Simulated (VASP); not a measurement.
# TePd (P1) in VASP: a series of runs

Runs on TePd. Level: PBEsol. Tasks: single point.

All numbers are computed with VASP 6.6.1; they aren't measurements. Logs are shortened: lines on timing, memory, paths and dates and some standing lists are left out, and cuts for length are marked.

**1. The cell of the first run**

The typed cell holds 4 atoms: a = 4.152 Å, b = 4.152 Å, c = 5.672 Å, α = 90.00°, β = 90.00°, γ = 120.00°.

**2. Single point, PBEsol**

The input, INCAR:

```
PREC = Accurate ; ENCUT = 500
EDIFF = 1E-6 ; ISMEAR = -1
SIGMA = 0.02 ; LREAL = False
LASPH = True ; NELM = 120
ALGO = Normal ; ISIF = 2
LWAVE = False ; LCHARG = True
GGA = PS ; LELF = True
LVHAR = True ; NBANDS = 24
GGA_COMPAT = False
```

The input, KPOINTS:

```
regular mesh
0
Gamma
  3 3 2
```

The input, POSCAR:

```
TePd
1.0
    4.1521000000      0.0000000000      0.0000000000
   -2.0760500000      3.5958240000      0.0000000000
    0.0000000000      0.0000000000      5.6719000000
Te Pd
2 2
Direct
    0.3768585210      0.7259328820      0.2930229670
    0.6522050977      0.2917261621      0.7493523280
   -0.0108944064     -0.0425347384     -0.0128750450
    0.0478433321      0.0450464947      0.4717023683
```

Potentials or basis: VASP PAW PBE potentials, release 64 (Te, Pd).

Command:

```
cat potpaw_PBE.64/Te/POTCAR potpaw_PBE.64/Pd/POTCAR > POTCAR
mpirun -np 1 vasp_std > vasp.out
```

OUTCAR:

```text
PREC = Accurate
   ENCUT = 500
   EDIFF = 1E-6
   ISMEAR = -1
   LREAL = False
   LASPH = True
   NELM = 120
   ISIF = 2
   GGA = PS

 ion  position               nearest neighbor table
   1  0.377  0.726  0.293-   4 2.54   4 2.62   4 2.65   3 2.82   3 2.84   3 3.26   2 3.29   2 3.65

   2  0.652  0.292  0.749-   4 2.69   3 2.74   3 2.75   3 2.76   4 2.81   4 3.13   1 3.29   1 3.65

   3  0.989  0.957  0.987-   2 2.74   2 2.75   2 2.76   4 2.77   1 2.82   1 2.84   4 2.94   1 3.26

   4  0.048  0.045  0.472-   1 2.54   1 2.62   1 2.65   2 2.69   3 2.77   2 2.81   3 2.94   2 3.13

  LATTYP: Found a hexagonal cell.
 ALAT       =     4.1521000000
 C/A-ratio  =     1.3660316466

  Lattice vectors:

 A1 = (   4.1521000000,   0.0000000000,   0.0000000000)
 A2 = (  -2.0760500000,   3.5958240000,   0.0000000000)
 A3 = (   0.0000000000,   0.0000000000,   5.6719000000)

Analysis of symmetry for initial positions (statically):
=====================================================================
 Subroutine PRICEL returns:
 Original cell was already a primitive cell.

 Routine SETGRP: Setting up the symmetry group for a
 hexagonal supercell.

 Subroutine GETGRP returns: Found  1 space group operations
 (whereof  1 operations were pure point group operations)
 out of a pool of 24 trial point group operations.

The static configuration has the point symmetry C_1 .

Analysis of symmetry for dynamics (positions and initial velocities):
=====================================================================
 Subroutine PRICEL returns:
 Original cell was already a primitive cell.

 Routine SETGRP: Setting up the symmetry group for a
 hexagonal supercell.

 Subroutine GETGRP returns: Found  1 space group operations
 (whereof  1 operations were pure point group operations)
 out of a pool of 24 trial point group operations.

The dynamic configuration has the point symmetry C_1 .

 Subroutine INISYM returns: Found  1 space group operations
 (whereof  1 operations are pure point group operations),
 and found     1 'primitive' translations

----------------------------------------------------------------------------------------

                                     Primitive cell

  volume of cell :      84.6827

  direct lattice vectors                    reciprocal lattice vectors
     4.152100000  0.000000000  0.000000000     0.240841984  0.139050187  0.000000000
    -2.076050000  3.595824000  0.000000000     0.000000000  0.278100374  0.000000000
     0.000000000  0.000000000  5.671900000     0.000000000  0.000000000  0.176307763

  length of vectors
     4.152100000  4.152099932  5.671900000     0.278100370  0.278100374  0.176307763

  position of ions in fractional coordinates (direct lattice)
     0.376858521  0.725932882  0.293022967
     0.652205098  0.291726162  0.749352328
     0.989105594  0.957465262  0.987124955
     0.047843332  0.045046495  0.471702368

  ion indices of the primitive-cell ions
   primitive index   ion index
                 1           1
                 2           2
                 3           3
                 4           4

----------------------------------------------------------------------------------------

 KPOINTS: regular mesh

Automatic generation of k-mesh.
 Grid dimensions read from file:
 generate k-points for:    3    3    2

 Generating k-lattice:

  Cartesian coordinates                     Fractional coordinates (reciprocal lattice)
     0.080280661  0.046350062  0.000000000     0.333333333  0.000000000  0.000000000
     0.000000000  0.092700125  0.000000000     0.000000000  0.333333333  0.000000000
     0.000000000  0.000000000  0.088153881     0.000000000  0.000000000  0.500000000

  Length of vectors
     0.092700123  0.092700125  0.088153881

  Shift w.r.t. Gamma in fractional coordinates (k-lattice)
     0.000000000  0.000000000  0.000000000

 Subroutine IBZKPT returns following result:
 ===========================================

 Found     10 irreducible k-points:

 Following reciprocal coordinates:
            Coordinates               Weight
  0.000000  0.000000  0.000000      1.000000
  0.333333 -0.000000  0.000000      2.000000
  0.000000  0.333333  0.000000      2.000000
 -0.333333  0.333333  0.000000      2.000000
  0.333333  0.333333  0.000000      2.000000
  0.000000  0.000000  0.500000      1.000000
  0.333333 -0.000000  0.500000      2.000000
  0.000000  0.333333  0.500000      2.000000
 -0.333333  0.333333  0.500000      2.000000
  0.333333  0.333333  0.500000      2.000000
   k-points           NKPTS =     10   k-points in BZ     NKDIM =     10   number of bands    NBANDS=     24
   number of dos      NEDOS =    301   number of ions     NIONS =      4
   total plane-waves  NPLWV =  37800
   dimension x,y,z NGX =    30 NGY =   30 NGZ =   42
   dimension x,y,z NGXF=    60 NGYF=   60 NGZF=   84
   ions per type =               2   2
   NGX,Y,Z   is equivalent  to a cutoff of  12.01, 12.01, 12.31 a.u.
   NGXF,Y,Z  is equivalent  to a cutoff of  24.02, 24.02, 24.62 a.u.
 SYSTEM =  unknown system
   PREC   = accura    normal or accurate (medium, high low for compatibility)
   ISTART =      0    job   : 0-new  1-cont  2-samecut
   ICHARG =      2    charge: 1-file 2-atom 10-const
   ISPIN  =      1    spin polarized calculation?
   LNONCOLLINEAR =      F non collinear calculations
   LSORBIT =      F    spin-orbit coupling
   LASPH  =      T    aspherical Exc in radial PAW
   ENCUT  =  500.0 eV  36.75 Ry    6.06 a.u.   7.57  7.57 10.34*2*pi/ulx,y,z
   NELM   =    120;   NELMIN=  2; NELMDL= -5     # of ELM steps
   EDIFF  = 0.1E-05   stopping-criterion for ELM
   LREAL  =      F    real-space projection
   EDIFFG = 0.1E-04   stopping-criterion for IOM
   NSW    =      0    number of steps for IOM
   IBRION =     -1    ionic relax: 0-MD 1-quasi-New 2-CG
   NFREE  =      0    steps in history (QN), initial steepest desc. (CG)
   ISIF   =      2    stress and relaxation
   ISYM   =      2    0-nonsym 1-usesym 2-fastsym
   POTIM  = 0.5000    time-step for ionic-motion
   TEBEG  =    0.0;   TEEND  =   0.0 temperature during run
   PSTRESS=    0.0 pullay stress
   NELECT =      32.0000    total number of electrons
   NUPDOWN=      -1.0000    fix difference up-down
   EMIN   =  10.00;   EMAX   =-10.00  energy-range for DOS
   EFERMI =   0.00;   METHOD = LEGACY
   ISMEAR =    -1;   SIGMA  =   0.02  broadening in eV -4-tet -1-fermi 0-gaus
   EFERMI_NEDOS =   21; number of points for ismear=-14 and -15
   IALGO  =     38    algorithm
   IMIX   =      4    mixing-type and parameters
     AMIX     =   0.40;   BMIX     =  1.00
     AMIX_MAG =   1.60;   BMIX_MAG =  1.00
  volume/ion in A,a.u.               =      21.17       142.87
  Fermi-wavevector in a.u.,A,eV,Ry     =   1.183568  2.236619 19.059494  1.400833
  Thomas-Fermi vector in A             =   2.319800
   LORBIT       =      0    0 simple, 1 ext, 2 COOP (PROOUT), +10 PAW based schemes
   GGA     = PS    functional components
   LHFCALC =     F    Hartree Fock is set to
   AEXX    =    0.0000 exact exchange contribution
   IVDW    =     0    specifies the selected vdW correction
   LEPSILON=     F    determine dielectric tensor
   LRPA    =     F    only Hartree local field effects (RPA)
 non-spin polarized calculation
  energy-cutoff  :      500.00
  volume of cell :       84.68
 maximum number of plane-waves:      2166
 NGX is ok and might be reduce to    30
   NGX = 15   NGY = 15   NGZ = 21

 number of electron      32.0000000 magnetization

 Free energy of the ion-electron system (eV)
  ---------------------------------------------------
  ext. energy  EPLUGINS =         0.00000000
  ---------------------------------------------------
  free energy    TOTEN  =       -20.00533322 eV

  energy without entropy =      -20.00080855  energy(sigma->0) =      -20.00307088

 E-fermi :   9.0484     XC(G=0): -11.2633

 val. band max:        9.0157906389   @ k =   0.0000   0.3333   0.5000
 cond. band min:       9.0871864127   @ k =   0.3333  -0.0000   0.5000
 fundamental gap:      0.0713957738
 Fermi energy:         9.0484295406

 k-point     1 :       0.0000    0.0000    0.0000
  band No.  band energies     occupation
      1      -4.6031      2.00000
      2      -2.0757      2.00000
      3       2.4532      2.00000
      4       3.2904      2.00000
      5       3.6233      2.00000
      6       4.5260      2.00000
[... 16 lines left out ...]
     23      16.4404      0.00000
     24      17.0227      0.00000

 k-point     2 :       0.3333   -0.0000    0.0000
  band No.  band energies     occupation
      1      -3.7269      2.00000
      2      -2.3625      2.00000
      3       2.9018      2.00000
      4       3.5198      2.00000
      5       3.9316      2.00000
      6       4.2600      2.00000
[... 16 lines left out ...]
     23      16.3411      0.00000
     24      17.3020      0.00000

 k-point     3 :       0.0000    0.3333    0.0000
  band No.  band energies     occupation
      1      -3.7542      2.00000
      2      -2.3664      2.00000
      3       3.1368      2.00000
      4       3.4450      2.00000
      5       3.6065      2.00000
      6       4.2948      2.00000
[... 16 lines left out ...]
     23      16.3679      0.00000
     24      17.5693      0.00000
[... 136 lines left out ...]
 k-point     9 :      -0.3333    0.3333    0.5000
  band No.  band energies     occupation
      1      -3.3487      2.00000
      2      -2.8206      2.00000
      3       2.8404      2.00000
      4       3.1881      2.00000
      5       4.1583      2.00000
      6       4.4880      2.00000
[... 16 lines left out ...]
     23      17.2049      0.00000
     24      17.5548      0.00000

 k-point    10 :       0.3333    0.3333    0.5000
  band No.  band energies     occupation
      1      -2.9311      2.00000
      2      -2.6499      2.00000
      3       3.1984      2.00000
      4       3.2404      2.00000
      5       3.5045      2.00000
      6       4.0261      2.00000
[... 16 lines left out ...]
     23      16.5610      0.00000
     24      17.1660      0.00000

------------------------ aborting loop because EDIFF is reached ----------------------------------------

  FORCE on cell =-STRESS in cart. coord.  units (eV):
  Direction    XX          YY          ZZ          XY          YZ          ZX
  --------------------------------------------------------------------------------------
  -------------------------------------------------------------------------------------
  Total        1.8222826      2.8494760     -0.0631833     -0.3631858      0.7845970     -0.0776718
  in kB       34.4771625     53.9114220     -1.1954130     -6.8713903     14.8443923     -1.4695316
  external PRESSURE =      29.0643905 kB  Pullay stress =       0.0000000 kB

 VOLUME and BASIS-vectors are now :
 -----------------------------------------------------------------------------
  energy-cutoff  :      500.00
  volume of cell :       84.68
      direct lattice vectors                 reciprocal lattice vectors
     4.152100000  0.000000000  0.000000000     0.240841984  0.139050187  0.000000000
    -2.076050000  3.595824000  0.000000000     0.000000000  0.278100374  0.000000000
     0.000000000  0.000000000  5.671900000     0.000000000  0.000000000  0.176307763

 POSITION                                       TOTAL-FORCE (eV/Angst)
 -----------------------------------------------------------------------------------
      0.05768      2.61033      1.66200         0.283157     -0.539813     -0.970057
      2.10238      1.04900      4.25025         0.113454      0.380847      0.262395
      2.11912      3.44288      5.59887         0.026220     -0.036909     -0.077454
      0.10513      0.16198      2.67545        -0.422831      0.195874      0.785116
 -----------------------------------------------------------------------------------
    total drift:                               -0.000166     -0.000053     -0.000267

  FREE ENERGIE OF THE ION-ELECTRON SYSTEM (eV)
  ---------------------------------------------------
  free  energy   TOTEN  =       -20.0053332203 eV

  energy  without entropy=      -20.0008085477  energy(sigma->0) =      -20.00307088
```

Run time: 12 s. Hardware: 1 thread of AMD EPYC 9R45 (Zen 5), shared host; peak memory 0.16 GiB.

What came out:

```
Free energy            : -20.0053 eV
Pressure               : 2.9 GPa
Largest force          : 1.146 eV/Å
Band gap on the k mesh : zero (bands 16 and 17 overlap by 1.20 eV)
```

Forces on the atoms (eV/Å):
```
Te   0.283 -0.540 -0.970
Te   0.113  0.381  0.262
Pd   0.026 -0.037 -0.077
Pd  -0.423  0.196  0.785
```

Caveat: the k points lie up to 0.58 Å⁻¹ apart, too coarse for converged energies and pressures of a metal; the PAW data sets were made with another functional, which shifts forces and pressure a little; spin-orbit coupling is left out, which moves the levels of the heavy elements.

**3. Single point, PBEsol**

The input, INCAR:

```
PREC = Accurate
ENCUT = 500
EDIFF = 1E-6
ISMEAR = -1
SIGMA = 0.02
LREAL = False
LASPH = True
NELM = 120
ALGO = Normal
ISIF = 2
LWAVE = False
LCHARG = False
GGA = PS
NBANDS = 24
GGA_COMPAT = False
```

KPOINTS is that of step 2.

The input, POSCAR:

```
TePd
1.0
    4.1521000000      0.0000000000      0.0000000000
   -2.0760500000      3.5958240000      0.0000000000
    0.0000000000      0.0000000000      5.6719000000
Te Pd
2 2
Direct
    0.3767838150      0.7238433621      0.2905854982
    0.6533358749      0.2931932259      0.7500087431
   -0.0108708642     -0.0426652203     -0.0130669936
    0.0467637550      0.0457995025      0.4736754213
```

Potentials or basis: VASP PAW PBE potentials, release 64 (Te, Pd).

Command:

```
cat potpaw_PBE.64/Te/POTCAR potpaw_PBE.64/Pd/POTCAR > POTCAR
mpirun -np 1 vasp_std > vasp.out
```

It took 12 s on 1 thread of AMD EPYC 9R45 (Zen 5), shared host; peak memory 0.16 GiB.

It converged, with:

```yaml
Free_energy: -20.0365 eV
Pressure: 2.6 GPa
Largest_force: 0.974 eV/Å
Band_gap_on_the_k_mesh: zero (bands 16 and 17 overlap by 1.21 eV)
```

Forces in eV/Å, atoms in the order of the input:
```
Te   0.215 -0.422 -0.851
Te   0.097  0.335  0.182
Pd   0.027 -0.020 -0.037
Pd  -0.338  0.107  0.706
```

Stress tensor (GPa, compression positive):
```
 2.99 -0.54 -0.01
-0.54  5.25  1.28
-0.01  1.28 -0.43
```

Levels at points of the mesh, in eV from the Fermi level:
```
           k point  band 13  band 14  band 15  band 16  band 17  band 18  band 19  band 20
(0.00, 0.00, 0.00)    -1.14    -0.71     0.05     0.47     1.51     2.23     2.59     3.23
(0.00, 0.00, 0.50)    -1.79    -1.50     0.65     0.71     0.97     1.19     4.24     4.51
```

Caveat: the k points lie up to 0.58 Å⁻¹ apart, too coarse for converged energies and pressures of a metal; the PAW data sets were made with another functional, which shifts forces and pressure a little; spin-orbit coupling is left out, which moves the levels of the heavy elements.
